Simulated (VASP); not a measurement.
# Li5Mg (P-62m) in VASP: a series of runs

One crystal, Li5Mg, is run at these levels: PBEsol; tasks: single point.

Everything below comes from runs of VASP 6.6.1. Logs are shortened: lines on timing, memory, paths and dates and some standing lists are left out, and cuts for length are marked.

### Step 1. Starting point

It takes space group P-62m (No. 189, hexagonal). Conventional cell: a = 5.344 Å, b = 5.344 Å, c = 5.120 Å, α = 90.00°, β = 90.00°, γ = 120.00°. Around Li (site symmetry m2m) lie 10 Li at 3.08 to 3.12 Å and 2 Mg at 3.12 Å. Li (site symmetry -6) is surrounded by 9 Li at 3.09 to 3.12 Å and 3 Mg at 3.09 Å. Mg (site symmetry -62m) has 12 Li at 3.09 to 3.12 Å as nearest neighbours.

The cell comes from a database or a generator and needn't be the stable form of this composition.

### Step 2. Single point, PBEsol

INCAR

```
PREC = Accurate
ENCUT = 520
EDIFF = 1E-6
ISMEAR = -1
SIGMA = 0.1
LREAL = F
LASPH = T
NELM = 60
ALGO = Normal
ISIF = 2
LWAVE = F
LCHARG = T
GGA = PS
LELF = T
LVHAR = T
NBANDS = 18
```

KPOINTS

```
regular mesh
0
Gamma
  5 5 5
```

POSCAR

```
Li5Mg
1.0
    5.3435303538      0.0000000000      0.0000000000
   -2.6717651769      4.6276329323      0.0000000000
    0.0000000000      0.0000000000      5.1196960862
Li Mg
5 1
Direct
    0.3322510000      0.0000000000      0.0000000000
    0.6666666667      0.3333333333      0.5000000000
    0.6677490000      0.6677490000      0.0000000000
    0.3333333333      0.6666666667      0.5000000000
    0.0000000000      0.3322510000      0.0000000000
    0.0000000000      0.0000000000      0.5000000000
```

Potentials or basis: VASP PAW PBE potentials, release 64 (Li_sv, Mg).

On the command line:

```console
cat potpaw_PBE.64/Li_sv/POTCAR potpaw_PBE.64/Mg/POTCAR > POTCAR
mpirun -np 1 vasp_std > vasp.out
```

OUTCAR:

```text
PREC = Accurate
   ENCUT = 520
   EDIFF = 1E-6
   ISMEAR = -1
   LREAL = F
   LASPH = T
   NELM = 60
   ISIF = 2
   GGA = PS

 ion  position               nearest neighbor table
   1  0.332  0.000  0.000-   6 3.12   6 3.12
   2  0.667  0.333  0.500-   6 3.09   6 3.09   6 3.09
   3  0.668  0.668  0.000-   6 3.12   6 3.12
   4  0.333  0.667  0.500-   6 3.09   6 3.09   6 3.09
   5  0.000  0.332  0.000-   6 3.12   6 3.12
   6  0.000  0.000  0.500-   4 3.09   2 3.09   4 3.09   2 3.09   2 3.09   4 3.09   3 3.12   5 3.12
                             3 3.12   5 3.12   1 3.12   1 3.12

  LATTYP: Found a hexagonal cell.
 ALAT       =     5.3435303538
 C/A-ratio  =     0.9581111638

  Lattice vectors:

 A1 = (   5.3435303538,   0.0000000000,   0.0000000000)
 A2 = (  -2.6717651769,   4.6276329323,   0.0000000000)
 A3 = (   0.0000000000,   0.0000000000,   5.1196960862)

Analysis of symmetry for initial positions (statically):
=====================================================================
 Subroutine PRICEL returns:
 Original cell was already a primitive cell.

 Routine SETGRP: Setting up the symmetry group for a
 hexagonal supercell.

 Subroutine GETGRP returns: Found 12 space group operations
 (whereof 12 operations were pure point group operations)
 out of a pool of 24 trial point group operations.

The static configuration has the point symmetry D_3h.

Analysis of symmetry for dynamics (positions and initial velocities):
=====================================================================
 Subroutine PRICEL returns:
 Original cell was already a primitive cell.

 Routine SETGRP: Setting up the symmetry group for a
 hexagonal supercell.

 Subroutine GETGRP returns: Found 12 space group operations
 (whereof 12 operations were pure point group operations)
 out of a pool of 24 trial point group operations.

The dynamic configuration has the point symmetry D_3h.

 Subroutine INISYM returns: Found 12 space group operations
 (whereof 12 operations are pure point group operations),
 and found     1 'primitive' translations

----------------------------------------------------------------------------------------

                                     Primitive cell

  volume of cell :     126.5993

  direct lattice vectors                    reciprocal lattice vectors
     5.343530354  0.000000000  0.000000000     0.187142195  0.108046599  0.000000000
    -2.671765177  4.627632932  0.000000000     0.000000000  0.216093198  0.000000000
     0.000000000  0.000000000  5.119696086     0.000000000  0.000000000  0.195324094

  length of vectors
     5.343530354  5.343530267  5.119696086     0.216093195  0.216093198  0.195324094

  position of ions in fractional coordinates (direct lattice)
     0.332251000  0.000000000  0.000000000
     0.666666667  0.333333333  0.500000000
     0.667749000  0.667749000  0.000000000
     0.333333333  0.666666667  0.500000000
     0.000000000  0.332251000  0.000000000
     0.000000000  0.000000000  0.500000000

  ion indices of the primitive-cell ions
   primitive index   ion index
                 1           1
                 2           2
                 3           3
                 4           4
                 5           5
                 6           6

----------------------------------------------------------------------------------------

 KPOINTS: regular mesh

Automatic generation of k-mesh.
 Grid dimensions read from file:
 generate k-points for:    5    5    5

 Generating k-lattice:

  Cartesian coordinates                     Fractional coordinates (reciprocal lattice)
     0.037428439  0.021609320  0.000000000     0.200000000 -0.000000000  0.000000000
     0.000000000  0.043218640  0.000000000     0.000000000  0.200000000  0.000000000
     0.000000000  0.000000000  0.039064819     0.000000000  0.000000000  0.200000000

  Length of vectors
     0.043218639  0.043218640  0.039064819

  Shift w.r.t. Gamma in fractional coordinates (k-lattice)
     0.000000000  0.000000000  0.000000000

 Subroutine IBZKPT returns following result:
 ===========================================

 Found     15 irreducible k-points:

 Following reciprocal coordinates:
            Coordinates               Weight
  0.000000  0.000000  0.000000      1.000000
  0.200000  0.000000  0.000000      6.000000
  0.400000  0.000000  0.000000      6.000000
  0.200000  0.200000  0.000000      6.000000
  0.400000  0.200000  0.000000      6.000000
  0.000000  0.000000  0.200000      2.000000
  0.200000  0.000000  0.200000     12.000000
  0.400000  0.000000  0.200000     12.000000
  0.200000  0.200000  0.200000     12.000000
  0.400000  0.200000  0.200000     12.000000
  0.000000  0.000000  0.400000      2.000000
  0.200000  0.000000  0.400000     12.000000
  0.400000  0.000000  0.400000     12.000000
  0.200000  0.200000  0.400000     12.000000
  0.400000  0.200000  0.400000     12.000000
   k-points           NKPTS =     15   k-points in BZ     NKDIM =     15   number of bands    NBANDS=     18
   number of dos      NEDOS =    301   number of ions     NIONS =      6
   total plane-waves  NPLWV =  64000
   dimension x,y,z NGX =    40 NGY =   40 NGZ =   40
   dimension x,y,z NGXF=    80 NGYF=   80 NGZF=   80
   ions per type =               5   1
   NGX,Y,Z   is equivalent  to a cutoff of  12.44, 12.44, 12.99 a.u.
   NGXF,Y,Z  is equivalent  to a cutoff of  24.89, 24.89, 25.98 a.u.
 SYSTEM =  unknown system
   PREC   = accura    normal or accurate (medium, high low for compatibility)
   ISTART =      0    job   : 0-new  1-cont  2-samecut
   ICHARG =      2    charge: 1-file 2-atom 10-const
   ISPIN  =      1    spin polarized calculation?
   LNONCOLLINEAR =      F non collinear calculations
   LSORBIT =      F    spin-orbit coupling
   LASPH  =      T    aspherical Exc in radial PAW
   ENCUT  =  520.0 eV  38.22 Ry    6.18 a.u.   9.94  9.94  9.52*2*pi/ulx,y,z
   NELM   =     60;   NELMIN=  2; NELMDL= -5     # of ELM steps
   EDIFF  = 0.1E-05   stopping-criterion for ELM
   LREAL  =      F    real-space projection
   EDIFFG = 0.1E-04   stopping-criterion for IOM
   NSW    =      0    number of steps for IOM
   IBRION =     -1    ionic relax: 0-MD 1-quasi-New 2-CG
   NFREE  =      0    steps in history (QN), initial steepest desc. (CG)
   ISIF   =      2    stress and relaxation
   ISYM   =      2    0-nonsym 1-usesym 2-fastsym
   POTIM  = 0.5000    time-step for ionic-motion
   TEBEG  =    0.0;   TEEND  =   0.0 temperature during run
   PSTRESS=    0.0 pullay stress
   NELECT =      17.0000    total number of electrons
   NUPDOWN=      -1.0000    fix difference up-down
   EMIN   =  10.00;   EMAX   =-10.00  energy-range for DOS
   EFERMI =   0.00;   METHOD = LEGACY
   ISMEAR =    -1;   SIGMA  =   0.10  broadening in eV -4-tet -1-fermi 0-gaus
   EFERMI_NEDOS =   21; number of points for ismear=-14 and -15
   IALGO  =     38    algorithm
   IMIX   =      4    mixing-type and parameters
     AMIX     =   0.40;   BMIX     =  1.00
     AMIX_MAG =   1.60;   BMIX_MAG =  1.00
  volume/ion in A,a.u.               =      21.10       142.39
  Fermi-wavevector in a.u.,A,eV,Ry     =   0.838328  1.584210  9.562093  0.702794
  Thomas-Fermi vector in A             =   1.952365
   LORBIT       =      0    0 simple, 1 ext, 2 COOP (PROOUT), +10 PAW based schemes
   GGA     = PS    functional components
   LHFCALC =     F    Hartree Fock is set to
   AEXX    =    0.0000 exact exchange contribution
   IVDW    =     0    specifies the selected vdW correction
   LEPSILON=     F    determine dielectric tensor
   LRPA    =     F    only Hartree local field effects (RPA)
 non-spin polarized calculation
  energy-cutoff  :      520.00
  volume of cell :      126.60
 maximum number of plane-waves:      3422
 NGX is ok and might be reduce to    40
   NGX = 19   NGY = 19   NGZ = 19

 number of electron      16.9999993 magnetization

 Free energy of the ion-electron system (eV)
  ---------------------------------------------------
  ext. energy  EPLUGINS =         0.00000000
  ---------------------------------------------------
  free energy    TOTEN  =       -11.73242891 eV

  energy without entropy =      -11.65638336  energy(sigma->0) =      -11.69440613

 E-fermi :   0.8973     XC(G=0):  -7.2651

 val. band max:        0.7779067174   @ k =   0.2000   0.0000   0.0000
 cond. band min:       0.9590066113   @ k =   0.2000   0.0000   0.4000
 fundamental gap:      0.1810998939
 Fermi energy:         0.8972507265

 k-point     1 :       0.0000    0.0000    0.0000
  band No.  band energies     occupation
      1     -45.0567      2.00000
      2     -45.0436      2.00000
      3     -45.0436      2.00000
      4     -44.9369      2.00000
      5     -44.9286      2.00000
      6      -3.4349      2.00000
[... 10 lines left out ...]
     17       6.6780      0.00000
     18       6.6780      0.00000

 k-point     2 :       0.2000    0.0000    0.0000
  band No.  band energies     occupation
      1     -45.0553      2.00000
      2     -45.0445      2.00000
      3     -45.0441      2.00000
      4     -44.9363      2.00000
      5     -44.9293      2.00000
      6      -3.2229      2.00000
[... 10 lines left out ...]
     17       6.4799      0.00000
     18       6.6703      0.00000

 k-point     3 :       0.4000    0.0000    0.0000
  band No.  band energies     occupation
      1     -45.0516      2.00000
      2     -45.0474      2.00000
      3     -45.0449      2.00000
      4     -44.9346      2.00000
      5     -44.9309      2.00000
      6      -2.6428      2.00000
[... 223 lines left out ...]
 k-point    14 :       0.2000    0.2000    0.4000
  band No.  band energies     occupation
      1     -45.0525      2.00000
      2     -45.0456      2.00000
      3     -45.0455      2.00000
      4     -44.9353      2.00000
      5     -44.9306      2.00000
      6      -2.1905      2.00000
[... 10 lines left out ...]
     17       7.6859      0.00000
     18       8.0857      0.00000

 k-point    15 :       0.4000    0.2000    0.4000
  band No.  band energies     occupation
      1     -45.0489      2.00000
      2     -45.0487      2.00000
      3     -45.0461      2.00000
      4     -44.9338      2.00000
      5     -44.9320      2.00000
      6      -1.6974      2.00000
[... 10 lines left out ...]
     17       7.2715      0.00000
     18       8.4710      0.00000

------------------------ aborting loop because EDIFF is reached ----------------------------------------

  FORCE on cell =-STRESS in cart. coord.  units (eV):
  Direction    XX          YY          ZZ          XY          YZ          ZX
  --------------------------------------------------------------------------------------
  -------------------------------------------------------------------------------------
  Total       -0.6456581     -0.6456581     -0.7124117      0.0000000     -0.0000000      0.0000000
  in kB       -8.1711241     -8.1711238     -9.0159248      0.0000000     -0.0000000      0.0000000
  external PRESSURE =      -8.4527242 kB  Pullay stress =       0.0000000 kB

 VOLUME and BASIS-vectors are now :
 -----------------------------------------------------------------------------
  energy-cutoff  :      520.00
  volume of cell :      126.60
      direct lattice vectors                 reciprocal lattice vectors
     5.343530354  0.000000000  0.000000000     0.187142195  0.108046599  0.000000000
    -2.671765177  4.627632932  0.000000000     0.000000000  0.216093198  0.000000000
     0.000000000  0.000000000  5.119696086     0.000000000  0.000000000  0.195324094

 POSITION                                       TOTAL-FORCE (eV/Angst)
 -----------------------------------------------------------------------------------
      1.77539      0.00000      0.00000         0.000784      0.000000      0.000000
      2.67177      1.54254      2.55985         0.000000      0.000000      0.000000
      1.78407      3.09010      0.00000        -0.000392     -0.000679     -0.000000
     -0.00000      3.08509      2.55985        -0.000000      0.000000      0.000000
     -0.88770      1.53754      0.00000        -0.000392      0.000679      0.000000
      0.00000      0.00000      2.55985        -0.000000      0.000000      0.000000
 -----------------------------------------------------------------------------------
    total drift:                                0.000001      0.000002     -0.000000

  FREE ENERGIE OF THE ION-ELECTRON SYSTEM (eV)
  ---------------------------------------------------
  free  energy   TOTEN  =       -11.7324289068 eV

  energy  without entropy=      -11.6563833632  energy(sigma->0) =      -11.69440613
```

Run time: 32 s. Hardware: 1 thread of AMD EPYC 7R43 (Zen 3), shared host; peak memory 0.2 GiB.

Results:

```yaml
Free_energy: -11.7324 eV
Band_gap_on_the_k_mesh: none (metal or under the smearing width)
```

Levels at points of the mesh, in eV from the Fermi level:
| k point | band 6 | band 7 | band 8 | band 9 | band 10 | band 11 |
| --- | --- | --- | --- | --- | --- | --- |
| (0.00, 0.00, 0.00) | -4.33 | -0.39 | 0.99 | 0.99 | 1.26 | 1.77 |

Caveat: the cutoff is under 1.25 times the usual one of these potentials, so pressure, stress and relaxed cells hold a basis-set (Pulay) error; the PAW data sets were made with another functional, which shifts forces and pressure a little.

### Step 3. Single point, PBEsol

This run uses another cell than the first one, of 21.71 Å³/atom, 1.029 times its volume.

INCAR

```
PREC     = Accurate       # precision mode
ENCUT    = 520            # plane-wave cutoff, eV
EDIFF    = 1E-7           # SCF threshold, eV
ISMEAR   = -1             # smearing method
SIGMA    = 0.1            # smearing width, eV
LREAL    = False          # projectors in reciprocal space
LASPH    = True           # aspherical terms in the spheres
NELM     = 60             # most SCF steps
ALGO     = Normal         # electronic algorithm
ISIF     = 2              # what is computed and relaxed
LWAVE    = False          # write WAVECAR
LCHARG   = True           # write CHGCAR
GGA      = PS             # functional
LELF     = True           # ELF
LVHAR    = True         
NBANDS   = 18             # bands
```

KPOINTS is that of step 2.

Changes to POSCAR since step 2:

```diff
@@ -2,5 +2,5 @@
 1.0
-    5.3435303538      0.0000000000      0.0000000000
-   -2.6717651769      4.6276329323      0.0000000000
-    0.0000000000      0.0000000000      5.1196960862
+    5.3944241822      0.0000000000      0.0000000000
+   -2.6972120911      4.6717082795      0.0000000000
+    0.0000000000      0.0000000000      5.1684580313
 Li Mg
```

Potentials or basis: VASP PAW PBE potentials, release 64 (Li_sv, Mg).

On the command line:

```console
cat potpaw_PBE.64/Li_sv/POTCAR potpaw_PBE.64/Mg/POTCAR > POTCAR
mpirun -np 1 vasp_std > vasp.out
```

Wall time 33 s (1 thread of AMD EPYC 7R43 (Zen 3), shared host); peak memory 0.2 GiB.

Results (log left out):

| Item | Value |
| --- | --- |
| Free energy | -11.7110 eV |
| Largest force | 0.009 eV/Å |
| Band gap on the k mesh | none (metal or under the smearing width) |

Forces on the atoms (eV/Å):
```
Li  -0.009  0.000  0.000
Li   0.000  0.000  0.000
Li   0.005  0.008  0.000
Li   0.000  0.000  0.000
Li   0.005 -0.008  0.000
Mg   0.000  0.000  0.000
```

Levels at points of the mesh, in eV from the Fermi level:
```tsv
k point	band 5	band 6	band 7	band 8	band 9	band 10	band 11	band 12
(0.00, 0.00, 0.00)	-45.88	-4.28	-0.37	0.98	0.98	1.21	1.73	1.73
```

Caveat: the cutoff is under 1.25 times the usual one of these potentials, so pressure, stress and relaxed cells hold a basis-set (Pulay) error; the PAW data sets were made with another functional, which shifts forces and pressure a little.
